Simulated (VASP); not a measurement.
Something may be wrong with this VASP 6.6.1 calculation of MgS (Niningerite).

The input INCAR:

```
SYSTEM = MgS
METAGGA  = R2SCAN         ! meta-GGA
LMIXTAU  = .TRUE.       
PREC     = Accurate       ! precision mode
ENCUT    = 340            ! plane-wave cutoff, eV
EDIFF    = 1E-7           ! SCF threshold, eV
ALGO     = Normal         ! electronic algorithm
LREAL    = .FALSE.        ! projectors in reciprocal space
LASPH    = .TRUE.         ! aspherical terms in the spheres
ISMEAR   = 0              ! smearing method
SIGMA    = 0.03           ! smearing width, eV
ISYM     = 0            
LWAVE    = .FALSE.        ! write WAVECAR
LCHARG   = .FALSE.        ! write CHGCAR
IBRION   = 0              ! ionic algorithm
SMASS    = -2           
POTIM    = 10             ! step
NSW      = 9              ! ionic steps
NELMIN   = 4            
KPAR     = 2
```

File KPOINTS:

```
Automatic mesh
0
Gamma
  5 5 5
  0 0 0
```

POSCAR

```
MgS
1.0
    0.0000000000      2.6016500000      2.6016500000
    2.6016500000      0.0000000000      2.6016500000
    2.6016500000      2.6016500000      0.0000000000
S Mg
1 1
Direct
    0.5066297513      0.4933702487      0.4933702487
   -0.0087451070      0.0087451070      0.0087451070

    0.0086241462   0.0000000000   0.0000000000
   -0.0113758538   0.0000000000   0.0000000000
```

Potentials or basis: VASP PAW PBE potentials, release 64 (S, Mg).

Run with:

```console
$ cat potpaw_PBE.64/S/POTCAR potpaw_PBE.64/Mg/POTCAR > POTCAR
$ mpirun -np 2 vasp_std > vasp.out
```

OUTCAR:

```text
SYSTEM = MgS
   METAGGA = R2SCAN
   PREC = Accurate
   ENCUT = 340
   EDIFF = 1E-7
   LREAL = .FALSE.
   LASPH = .TRUE.
   ISMEAR = 0
   ISYM = 0
   IBRION = 0
   POTIM = 10
   NSW = 9
   NELMIN = 4

 Found     63 irreducible k-points:

 Following reciprocal coordinates:
            Coordinates               Weight
  0.000000  0.000000  0.000000      1.000000
  0.200000  0.000000  0.000000      2.000000
  0.000000  0.200000  0.000000      2.000000
  0.000000  0.000000  0.200000      2.000000
  0.200000  0.200000  0.200000      2.000000
  0.400000  0.000000  0.000000      2.000000
   k-points           NKPTS =     63   k-points in BZ     NKDIM =     63   number of bands    NBANDS=      8
[... 387 lines left out ...]

 number of electron       8.0000001 magnetization

 Free energy of the ion-electron system (eV)
  ---------------------------------------------------
  ext. energy  EPLUGINS =         0.00000000
  ---------------------------------------------------
  free energy    TOTEN  =        30.07123514 eV

  energy without entropy =       30.07123514  energy(sigma->0) =       30.07123514

 E-fermi :   6.3377     XC(G=0):  -9.6670

 val. band max:        6.1393518443   @ k =   0.0000   0.0000   0.0000
 cond. band min:       6.9107808521   @ k =   0.4000   0.0000   0.4000
[... 1 line left out ...]
 Fermi energy:         6.3377060470

[... 66 lines left out ...]
 [... further k-points ...]

------------------------ aborting loop because EDIFF is reached ----------------------------------------

 VOLUME and BASIS-vectors are now :
 -----------------------------------------------------------------------------
  energy-cutoff  :      340.00
  volume of cell :       35.22
      direct lattice vectors                 reciprocal lattice vectors
     0.000000000  2.601650000  2.601650000    -0.192185728  0.192185728  0.192185728
     2.601650000  0.000000000  2.601650000     0.192185728 -0.192185728  0.192185728
     2.601650000  2.601650000  0.000000000     0.192185728  0.192185728 -0.192185728
[... 14 lines left out ...]
  ENERGY OF THE ELECTRON-ION-THERMOSTAT SYSTEM (eV)
  ---------------------------------------------------
% ion-electron   TOTEN  =        30.071235  see above
  kinetic energy EKIN   =         0.286585
  kin. lattice  EKIN_LAT=         0.000000  (temperature 2217.11 K)
  nose potential ES     =         0.000000
  nose kinetic   EPS    =         0.000000
  ---------------------------------------------------
  total energy   ETOTAL =        30.357820 eV
```

On the terminal:

```text
POSCAR found type information on POSCAR S Mg
 POSCAR found :  2 types and       2 ions
[... 73 lines left out ...]
Information: wavefunction orthogonal band    8  0.0176
 bond charge predicted
 prediction of wavefunctions
 wavefunctions rotated
```

What happened, and what is wrong with the input?

The calculation finished and met its thresholds. The input holds a flaw that was put in on purpose: POTIM multiplies the typed steps tenfold (POTIM = 10). The program doesn't stop on it, so the numbers can't be trusted though the run ends normally.

A sound run on the same cell differs in these lines of the main input:
```diff
@@ -17 +17 @@
-POTIM    = 10             ! step
+POTIM    = 1              ! step
```

Cost: of two timed runs behind this (inputs of 2 atoms), the shorter took 64 s of wall time and the longer 76 s, on 2 MPI ranks of Intel Xeon 6975P-C (Granite Rapids). The hosts were shared, so the times are rough.
